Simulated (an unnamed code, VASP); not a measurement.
**SiSO: VASP beside the unnamed code**

Aim: how closely do two programs agree when they are given the same cell, functional and k mesh? The cell is taken from a series of runs on this material, whose earlier steps may have relaxed, scaled, displaced or heated it; both programs get it as it stands.

Method: plane waves, with VASP 6.6.1 beside it; PBE, in the unnamed code.

## (1) Set-up

It takes space group R3m (No. 160, trigonal). The conventional cell has a = 4.347 Å, b = 4.347 Å, c = 7.161 Å, α = 90.00°, β = 90.00°, γ = 120.00°. Nearest to S lie 1 Si at 2.19 Å. Nearest to Si lie 1 O at 1.57 Å and 1 S at 2.19 Å. Nearest to O lie 1 Si at 1.57 Å. As first built, before any earlier steps moved the atoms or strained the cell (in the runner's words): all C replaced by Si in the R3m structure of CSO. Farther neighbours and most contacts between anions are not listed.

## (2) VASP: single point, PBE, pair 1

A single point takes one fixed geometry, so differences don't come from the geometry; what else differs is listed under the comparison.

Lines of VASP's logs that name or quote its potential files are left out.

INCAR reads:

```
SYSTEM = SiSO
PREC = Accurate
ENCUT = 520
EDIFF = 1E-06
NELM = 120
ISMEAR = 0
SIGMA = 0.01
LREAL = .FALSE.
ALGO = Normal
GGA = PE
NBANDS = 14
LORBIT = 11
LWAVE = .FALSE.
LCHARG = .FALSE.
ISIF = 2
LASPH = .TRUE.
GGA_COMPAT = .FALSE.
EFERMI = MIDGAP
KPAR = 2
```

POSCAR reads:

```
SiSO
1.0
    2.1737006155      1.2549866355      2.3870626788
   -2.1737006155      1.2549866355      2.3870626788
    0.0000000000     -2.5099732710      2.3870626788
S Si O
1 1 1
Direct
    0.4999006661      0.4999006661      0.4999006661
    0.8052251299      0.8052251299      0.8052251299
    0.0250742040      0.0250742040      0.0250742040
```

KPOINTS reads:

```
Automatic mesh
0
Gamma
7 7 7
0 0 0
```

The projector-augmented-wave data sets are S, Si and O (PBE family, release 64).

Started as:

```sh
$ mpirun -np 2 vasp_std
```

Numbers of over 12 decimals in the logs are rounded to 6 here.

Log:

```text
[banner, memory and clock lines left out]
running    2 mpi-ranks, on    1 nodes
 distrk:  each k-point on    1 cores,    2 groups
 distr:  one band on    1 cores,    1 groups

 POSCAR found type information on POSCAR S SiO
 POSCAR found :  3 types and       3 ions
 LDA part: xc-table for (Slater+PW92), standard interpolation
 POSCAR, INCAR and KPOINTS ok, starting setup
 FFT: planning ... GRIDC
 FFT: planning ... GRID_SOFT
 FFT: planning ... GRID
 WAVECAR not read
 entering main loop
       N       E                     dE             d eps       ncg     rms          rms(c)
DAV:   1     0.474119305289E+02    0.47412E+02   -0.71215E+03  1232   0.101E+03
DAV:   2    -0.161084068333E+02   -0.63520E+02   -0.56948E+02  1656   0.177E+02
DAV:   3    -0.187715582240E+02   -0.26632E+01   -0.26503E+01  1568   0.384E+01
DAV:   4    -0.187893064763E+02   -0.17748E-01   -0.17746E-01  1484   0.366E+00
DAV:   5    -0.187895286102E+02   -0.22213E-03   -0.22212E-03  1616   0.394E-01    0.126E+01
DAV:   6    -0.164085537251E+02    0.23810E+01   -0.82831E+00  1286   0.309E+01    0.676E+00
DAV:   7    -0.162955167928E+02    0.11304E+00   -0.60954E-01  1460   0.764E+00    0.489E+00
DAV:   8    -0.162708944268E+02    0.24622E-01   -0.16299E-01  1490   0.319E+00    0.113E+00
DAV:   9    -0.162693420792E+02    0.15523E-02   -0.93635E-03  1584   0.109E+00    0.423E-01
DAV:  10    -0.162695454690E+02   -0.20339E-03   -0.25966E-03  1412   0.422E-01    0.104E-01
DAV:  11    -0.162695846907E+02   -0.39222E-04   -0.15367E-04  1598   0.102E-01    0.512E-02
DAV:  12    -0.162696159954E+02   -0.31305E-04   -0.34049E-05  1358   0.488E-02    0.985E-03
DAV:  13    -0.162696168665E+02   -0.87114E-06   -0.23617E-06  1646   0.134E-02
   1 F= -.16269617E+02 E0= -.16269617E+02  d E =0.000000E+00
```

Parts of OUTCAR (step 2):

```text
ion  position               nearest neighbor table
   1  0.500  0.500  0.500-   2 2.19   2 2.52   2 2.52   2 2.52
   2  0.805  0.805  0.805-   3 1.57   1 2.19   1 2.52   1 2.52   1 2.52
   3  0.025  0.025  0.025-   2 1.57

  LATTYP: Found a trigonal (rhomboedric) cell.
 ALAT       =     3.4638178436
 COS(alpha) =     0.2123752367

 Subroutine GETGRP returns: Found  6 space group operations
 (whereof  6 operations were pure point group operations)

The static configuration has the point symmetry C_3v.

 Found     44 irreducible k-points:

   k-points           NKPTS =     44   k-points in BZ     NKDIM =     44   number of bands    NBANDS=     14

   dimension x,y,z NGX =    28 NGY =   28 NGZ =   28
   dimension x,y,z NGXF=    56 NGYF=   56 NGZF=   56

   ENCUT  =  520.0 eV  38.22 Ry    6.18 a.u.   6.44  6.44  6.44*2*pi/ulx,y,z

   NELECT =      16.0000    total number of electrons

 k-points in reciprocal lattice and weights: Automatic mesh
   0.00000000  0.00000000  0.00000000       0.003
   0.14285714  0.00000000  0.00000000       0.017
   0.28571429 -0.00000000  0.00000000       0.017
   0.42857143  0.00000000  0.00000000       0.017
   0.14285714  0.14285714  0.00000000       0.017
   0.28571429  0.14285714  0.00000000       0.035
   0.42857143  0.14285714  0.00000000       0.035
  -0.42857143  0.14285714 -0.00000000       0.035
  -0.28571429  0.14285714 -0.00000000       0.035
[...]
0.42857143  0.42857143  0.42857143       0.006
  -0.42857143  0.42857143  0.42857143       0.017

 average (electrostatic) potential at core
       1 -84.9407       2 -83.6334       3 -67.7600

 E-fermi :   7.1803

 k-point     1 :       0.0000    0.0000    0.0000
  band No.  band energies     occupation
    ...
      4       2.4223      2.00000
      5       2.4223      2.00000
      6       4.2819      2.00000
      7       6.4345      2.00000
      8       6.4345      2.00000
      9       7.9950      0.00000
     10       8.3916      0.00000
     11       8.3916      0.00000
     12      15.2131      0.00000
     13      15.7974      0.00000
    ...

 k-point     2 :       0.1429    0.0000    0.0000
  band No.  band energies     occupation
    ...
      4       2.3697      2.00000
      5       2.5522      2.00000
      6       3.8747      2.00000
      7       5.9415      2.00000
      8       6.1423      2.00000
      9       8.6173      0.00000
     10       8.6192      0.00000
     11       9.5360      0.00000
     12      14.9254      0.00000
     13      15.6646      0.00000
    ...

 k-point     3 :       0.2857   -0.0000    0.0000
  band No.  band energies     occupation
    ...
      4       2.2386      2.00000
      5       2.9403      2.00000
      6       3.5455      2.00000
      7       5.2848      2.00000
      8       5.3920      2.00000
      9       9.2644      0.00000
     10       9.4200      0.00000
     11      11.5176      0.00000
     12      14.8246      0.00000
     13      15.1830      0.00000
    ...

  Total        0.8383246      0.8383246      2.5331026      0.0000000      0.0000000      0.0000000
  in kB       34.3770724     34.3770724    103.8746220      0.0000000      0.0000000      0.0000000
  external PRESSURE =      57.5429222 kB  Pullay stress =       0.0000000 kB

  energy-cutoff  :      520.00
  volume of cell :       39.07
      direct lattice vectors                 reciprocal lattice vectors
     2.173700616  1.254986635  2.387062679     0.230022477  0.132803539  0.139641634
    -2.173700616  1.254986635  2.387062679    -0.230022477  0.132803539  0.139641634
     0.000000000 -2.509973271  2.387062679     0.000000000 -0.265607078  0.139641634

 POSITION                                       TOTAL-FORCE (eV/Angst)
 -----------------------------------------------------------------------------------
      0.00000      0.00000      3.57988         0.000000     -0.000000     -0.260219
      0.00000      0.00000      5.76637         0.000000     -0.000000     -0.779753
      0.00000      0.00000      0.17956         0.000000      0.000000      1.039972
 -----------------------------------------------------------------------------------
    total drift:                                0.000000      0.000000     -0.000641

  FREE ENERGIE OF THE ION-ELECTRON SYSTEM (eV)
  ---------------------------------------------------
  free  energy   TOTEN  =       -16.2696168665 eV

  energy  without entropy=      -16.2696168665  energy(sigma->0) =      -16.26961687

 total charge
# of ion       s       p       d       tot
------------------------------------------
    1        1.368   2.346   0.000   3.714
    2        0.705   0.776   0.000   1.480
    3        1.591   3.503   0.000   5.093
--------------------------------------------------
tot          3.663   6.624   0.000  10.288

[... 3 further parts left out ...]
```

The run ends at a pressure of 5.75 GPa, with forces up to 1.0 eV/Å.

## (3) the unnamed code: single point, PBE, pair 1

The unnamed code runs on its default PAW (the set named soft_2) files.

The same cell, functional and mesh now go to the unnamed code, which takes its cutoff from its data sets.

input.yaml reads:

```yaml
crystal:
  lattice:
    - [2.1737006155, 1.2549866355, 2.3870626788]
    - [-2.1737006155, 1.2549866355, 2.3870626788]
    - [0.0, -2.509973271, 2.3870626788]
  atoms:
    - { symbol: S, position: [0.4999006661, 0.4999006661, 0.4999006661] }
    - { symbol: Si, position: [0.8052251299, 0.8052251299, 0.8052251299] }
    - { symbol: O, position: [1.025074204, 1.025074204, 1.025074204] }
kpoints:
  mp_grid: { grid: [7, 7, 7] }
scf:
  occupations: { method: fixed }
hamiltonian:
  xc: pbe
  pseudopotentials: { kind: paw }
output:
  optics:
    e_range: [0, 20]
    de: 0.05
    sigma: 0.1
    nscf_kmesh: { grid: [9, 9, 9] }
    bands: auto
```

Started as:

```sh
$ dft run input.yaml --threads 2 --pin off --max-ram 5120MiB --backend cpu --events-out ev --progress --plain --runs-dir out
```

Log:

```text
Engine: dft, aarch64-unknown-linux-gnu
Pseudopotentials: kind: paw
Pseudopotential: S, paw, valence charge 6, recommended cutoff 420 eV (normal), S.paw
Pseudopotential: Si, paw, valence charge 4, recommended cutoff 420 eV (normal), Si.paw
Pseudopotential: O, paw, valence charge 6, recommended cutoff 420 eV (normal), O.paw
Functional definition: PBE
  parameter kappa = 0.804
  parameter beta = 0.066725
  exchange = pbe_x(kappa = kappa, mu = beta*pi^2/3)
  correlation = pbe_c(beta = beta)
Crystal: 3 atoms, lattice volume = 39.071 Å³
Basis set: ecut = 420 eV, 763 PW (Γ)
Bands: 12, of which v1, the nominal top of the filled ones, is band 8 counted from 1 (7 counted from 0)
Symmetry: 6 space group operations
Space group: R3m (ITA 160), of the structure as read, at distance tolerance 3.4e-5 Å
k-points: 44 of 343 (time reversal used)
Non-local potential: S, projectors of the file, l = 0: 2, l = 1: 2, l = 2: 2
Non-local potential: Si, projectors of the file, l = 0: 2, l = 1: 2, l = 2: 2
Non-local potential: O, projectors of the file, l = 0: 2, l = 1: 2, l = 2: 1
PAW form: soft (Blöchl's): semilocal exchange-correlation on the pseudo side does not see the compensation charge
PAW one-centre angular grid: S, 110 points (default); XC on 64 Gauss nodes
PAW one-centre angular grid: Si, 110 points (default); XC on 64 Gauss nodes
PAW one-centre angular grid: O, 110 points (default); XC on 64 Gauss nodes
Initial density: superposition of atomic densities (neutral atoms: chi_scale 0, normalization atom), corrected by the library's trained network
Initial wavefunctions: pseudopotential atomic-orbital guess
Functional: x = pbe(κ = 0.804, μ = 0.219515), c = pbe(β = 0.066725)
SCF iter   1: F=—  HF=-2104.608151 eV  |F-HF|=—  |Δ(HF+E_count)|=         —  Δρ=6.49e-3  dr2=1.99e-2  ethr=1.77e-3  ⟨swp⟩=4.7  Hψ=3085  notcnv=0  defer=83
preconditioner: auto → none  [insulator: Δε(μ)=1.417 eV  Ē_g=11.991 eV  n_scr=6 (ndim 8)  ℏωp=23.8 eV  f_vac=0.000  ε∞_Penn≈4.9]
SCF iter   2: F=—  HF=-2104.607881 eV  |F-HF|=—  |Δ(HF+E_count)|=   2.70e-4  Δρ=7.55e-3  dr2=1.84e-2  ethr=1.24e-4  ⟨swp⟩=2.2  Hψ=1302  notcnv=0  defer=83
SCF iter   3: F=—  HF=-2104.603968 eV  |F-HF|=—  |Δ(HF+E_count)|=   3.91e-3  Δρ=1.54e-3  dr2=5.21e-4  ethr=1.15e-4  ⟨swp⟩=2.5  Hψ=869  notcnv=0  defer=84
SCF iter   4: F=—  HF=-2104.604183 eV  |F-HF|=—  |Δ(HF+E_count)|=   2.16e-4  Δρ=3.16e-4  dr2=3.09e-5  ethr=3.26e-6  ⟨swp⟩=2.3  Hψ=893  notcnv=0  defer=84
SCF iter   5: F=—  HF=-2104.604191 eV  |F-HF|=—  |Δ(HF+E_count)|=   7.74e-6  Δρ=1.32e-4  dr2=5.93e-6  ethr=1.93e-7  ⟨swp⟩=2.0  Hψ=802  notcnv=0  defer=3
SCF iter   6: F=—  HF=-2104.604195 eV  |F-HF|=—  |Δ(HF+E_count)|=   4.17e-6  Δρ=2.99e-5  dr2=2.70e-7  ethr=3.71e-8  ⟨swp⟩=2.2  Hψ=843  notcnv=0
SCF iter   7: F=—  HF=-2104.604193 eV  |F-HF|=—  |Δ(HF+E_count)|=   2.05e-6  Δρ=7.48e-6  dr2=9.04e-9  ethr=1.69e-9  ⟨swp⟩=2.7  Hψ=864  notcnv=0
SCF iter   8: F=—  HF=-2104.604193 eV  |F-HF|=—  |Δ(HF+E_count)|=   7.47e-9  Δρ=1.52e-6  dr2=7.93e-10  ethr=5.65e-11  ⟨swp⟩=2.0  Hψ=794  notcnv=0
SCF iter   9: F=—  HF=-2104.604193 eV  |F-HF|=—  |Δ(HF+E_count)|=  2.36e-11  Δρ=3.95e-7  dr2=6.22e-11  ethr=4.96e-12  ⟨swp⟩=2.0  Hψ=802  notcnv=0
SCF iter  10: F=-2104.604193 eV  HF=-2104.604193 eV  |F-HF|=4.55e-13  |Δ(HF+E_count)|=  2.73e-12  Δρ=1.84e-8  dr2=5.84e-14  ethr=1.00e-12  ⟨swp⟩=4.0  Hψ=2184  notcnv=0
SCF 1 converged in 10 iterations: F = -2104.604193 eV  dr2 = 5.84e-14
  greatest PAW one-centre occupation: 0.877 electrons in one spin orbital (limit 2), on the O atom at site 2 (counted from 0), in its partial waves of l = 0
NSCF: frozen V_eff on 85 k-points
NSCF: frozen V_eff on 1 k-points
[...]
output.optics: what the bands over the 40 summed would add to eps1, eps2 and the energy-loss function is held between a lower and an upper bound (6 Lanczos steps). eps1, eps2 and their loss function (loss_summed_bands) are given on every row as the summed bands alone make them. Along an axis, on a row where the two bounds hold the loss function to about 1 % of the greater of itself and 0.5 % of |1/eps|, its cell (loss_completed) is given, with the completed eps1 and eps2 that it is formed of (a cell that is left empty reads nan in the table and null in the record). The two bounds hold it so along every axis on all 401 rows up to 20.000 eV. [rest of the remark cut]
SCF converged after 10 iterations
Free energy (F): -2104.604193 eV
Harris-Foulkes:  -2104.604193 eV  (|F-HF|=4.55e-13)
Internal energy: -2104.604193 eV  (E = F + TS)
E sigma→0 (E₀):  -2104.604193 eV
Fermi energy:    7.941077 eV
--- Per-component energies (eV) ---
  E_band       = 20.882530
  E_kinetic    = 327.377707
  E_local      = -467.976221  (includes V_loc(G=0)·N_el)
  E_nonlocal   = 100.719330
  E_hartree    = 166.908920
  E_xc         = -227.170962
  E_vxc        = -229.958460  (∫ρ·V_xc dr)
  E_paw        = -1270.943762  (= ΣΔE_a)
  E_vpaw       = -43.100120  (= ΣTr[D̂ρ^β])
  E_aug_tail   = 0.002453  (compensation charges beyond the density's cutoff)
  E_ewald      = -733.521658
  E_smearing   = -0.000000  (= −TS)
  E_closure    = -0.000000  (closes the sum)
  Σ components = -2104.604193   (vs F -2104.604193, Δ=0.00e0)
--- Band table (eV; the first three rows and the last of 44) ---
  k-point 0: bands = [... 4 lower, 3.8565, 5.7211, 7.8728, 7.8728, 9.4237, 9.8326, 9.8326, 16.6005]
  k-point 1: bands = [... 4 lower, 3.9867, 5.3121, 7.3733, 7.5802, 10.0558, 10.0586, 10.9738, 16.3157]
  k-point 2: bands = [... 4 lower, 4.3750, 4.9828, 6.7185, 6.8298, 10.7055, 10.8508, 12.9591, 16.2181]
  k-point 43: bands = [... 4 lower, 2.9170, 3.5447, 5.1395, 5.7327, 10.4823, 14.2114, 14.5261, 19.0627]
```

The job ended after 23 s (2 threads of Arm Neoverse V1, shared host).

## (4) Differences

Known differences besides the potentials themselves: fixed occupations in the unnamed code, narrow Gaussian smearing in VASP; the cutoff is 420 eV in the unnamed code and 520 eV in VASP. Total energies have different zeros and are not compared.

Compared:

| quantity | unnamed code | VASP | difference |
| --- | --- | --- | --- |
| gap on the k mesh (eV) | 1.351 | 1.348 | +0.003 |

A gap on the mesh is an upper bound, since the band edges may lie between its points.

## (5) VASP: single point, PBE, pair 2

A single point takes one fixed geometry, so differences don't come from the geometry; what else differs is listed under the comparison. The cell compared in this pair holds 40.70 Å³, against 39.07 Å³ for the pair before.

INCAR is that of step 2.

POSCAR reads:

```
SiSO
1.0
    2.2034810369      1.2721803698      2.4197662314
   -2.2034810369      1.2721803698      2.4197662314
    0.0000000000     -2.5443607396      2.4197662314
S Si O
1 1 1
Direct
    0.4999006661      0.4999006661      0.4999006661
    0.8052251299      0.8052251299      0.8052251299
    0.0250742040      0.0250742040      0.0250742040
```

KPOINTS is that of step 2.

Started as:

```sh
$ mpirun -np 2 vasp_std
```

Log:

```text
[... set-up lines as in an earlier step ...]
 entering main loop
       N       E                     dE             d eps       ncg     rms          rms(c)
DAV:   1     0.488134446213E+02    0.48813E+02   -0.70288E+03  1232   0.100E+03
DAV:   2    -0.159281066093E+02   -0.64742E+02   -0.57942E+02  1660   0.177E+02
DAV:   3    -0.187821168522E+02   -0.28540E+01   -0.28360E+01  1604   0.386E+01
DAV:   4    -0.188026242348E+02   -0.20507E-01   -0.20502E-01  1460   0.384E+00
[...]
DAV:  11    -0.162993390333E+02   -0.56905E-04   -0.15875E-04  1586   0.105E-01    0.448E-02
DAV:  12    -0.162993723347E+02   -0.33301E-04   -0.37663E-05  1364   0.494E-02    0.112E-02
DAV:  13    -0.162993733168E+02   -0.98204E-06   -0.19165E-06  1616   0.127E-02
   1 F= -.16299373E+02 E0= -.16299373E+02  d E =0.000000E+00
```

OUTCAR, selected parts (step 5):

```text
  Total       -0.0236614     -0.0236614      0.0993048      0.0000000      0.0000000      0.0000000
  in kB       -0.9314704     -0.9314704      3.9092931      0.0000000      0.0000000      0.0000000
  external PRESSURE =       0.6821174 kB  Pullay stress =       0.0000000 kB

 POSITION                                       TOTAL-FORCE (eV/Angst)
 -----------------------------------------------------------------------------------
      0.00000      0.00000      3.62893         0.000000      0.000000      0.036267
      0.00000      0.00000      5.84537         0.000000     -0.000000     -0.185588
      0.00000      0.00000      0.18202         0.000000     -0.000000      0.149321
 -----------------------------------------------------------------------------------
    total drift:                                0.000000     -0.000000     -0.000199

  FREE ENERGIE OF THE ION-ELECTRON SYSTEM (eV)
  ---------------------------------------------------
  free  energy   TOTEN  =       -16.2993733168 eV

  energy  without entropy=      -16.2993733168  energy(sigma->0) =      -16.29937332

[... 1 part as in an earlier step ...]

[... 2 further parts left out ...]
[key lines of the parts left out:]
E-fermi :   6.6095
```

The run ends at a pressure of 0.07 GPa, with forces up to 0.19 eV/Å.

## (6) the unnamed code: single point, PBE, pair 2

The same cell, functional and mesh now go to the unnamed code, which takes its cutoff from its data sets.

The cell is taken from a series of runs on this material, whose earlier steps may have relaxed, scaled, displaced or heated it; both programs get it as it stands.

input.yaml, the sections that differ from step 3:

```yaml
crystal:
  lattice:
    - [2.2034810369, 1.2721803698, 2.4197662314]
    - [-2.2034810369, 1.2721803698, 2.4197662314]
    - [0.0, -2.5443607396, 2.4197662314]
  atoms:
    - { symbol: S, position: [0.4999006661, 0.4999006661, 0.4999006661] }
    - { symbol: Si, position: [0.8052251299, 0.8052251299, 0.8052251299] }
    - { symbol: O, position: [1.025074204, 1.025074204, 1.025074204] }
# kpoints, scf, hamiltonian, output: as in step 3
```

Started as:

```sh
$ dft run input.yaml --threads 2 --pin off --max-ram 5120MiB --backend cpu --events-out ev --progress --plain --runs-dir out
```

Log:

```text
[...]
Crystal: 3 atoms, lattice volume = 40.699 Å³
Basis set: ecut = 420 eV, 789 PW (Γ)
Bands: 12, of which v1, the nominal top of the filled ones, is band 8 counted from 1 (7 counted from 0)
Symmetry: 6 space group operations
[...]
k-points: 44 of 343 (time reversal used)
[...]
E sigma→0 (E₀):  -2104.632108 eV
Fermi energy:    7.396967 eV
[...]
--- Band table (eV; the first three rows and the last of 44) ---
  k-point 0: bands = [... 4 lower, 3.5094, 5.1433, 7.3394, 7.3394, 8.5719, 9.2980, 9.2980, 15.8605]
  k-point 1: bands = [... 4 lower, 3.6346, 4.7628, 6.8075, 7.0567, 9.3343, 9.5256, 10.2840, 15.6037]
  k-point 2: bands = [... 4 lower, 4.0086, 4.4980, 6.1762, 6.3404, 10.0995, 10.1536, 12.1852, 15.5262]
  k-point 43: bands = [... 4 lower, 2.5954, 3.1426, 4.7483, 5.2928, 9.7825, 13.4681, 13.7743, 18.3096]
[key lines of the parts left out:]
SCF converged after 9 iterations
Free energy (F): -2104.632108 eV
```

It took 54 s on 2 threads of Arm Neoverse V1, shared host.

## (7) Comparison

The two programs side by side:

| quantity | unnamed code | VASP | difference |
| --- | --- | --- | --- |
| gap on the k mesh (eV) | 1.175 | 1.180 | -0.005 |

A gap on the mesh is an upper bound, since the band edges may lie between its points.

## (8) Results

| Quantity | Value |
| --- | --- |
| difference in gap on the k mesh (single point, PBE, pair 1) | 0.0029 eV |
| difference in gap on the k mesh (single point, PBE, pair 2) | -0.0050 eV |

The difference in gap on the k mesh is -0.0050 eV (single point, PBE, pair 2), within the 0.08 eV picked in this series as the mark of a large difference. How closely two codes agree says nothing of how well the functional describes the real material.

[Lines on the potential files, build, host, timing and source positions are cut from VASP's logs without a mark.]

[Logs are printed without paths, hosts, clocks, repeated set-up lines and the standing remarks that a program may print on its own settings, such as how far it seeks lower states.]

[Hosts, paths, dates, database ids (printed as entryN), source tags and the programs' standing remarks are cut or masked in the printed files.]

[VASP runs that did not converge can be left out without a line of their own.]
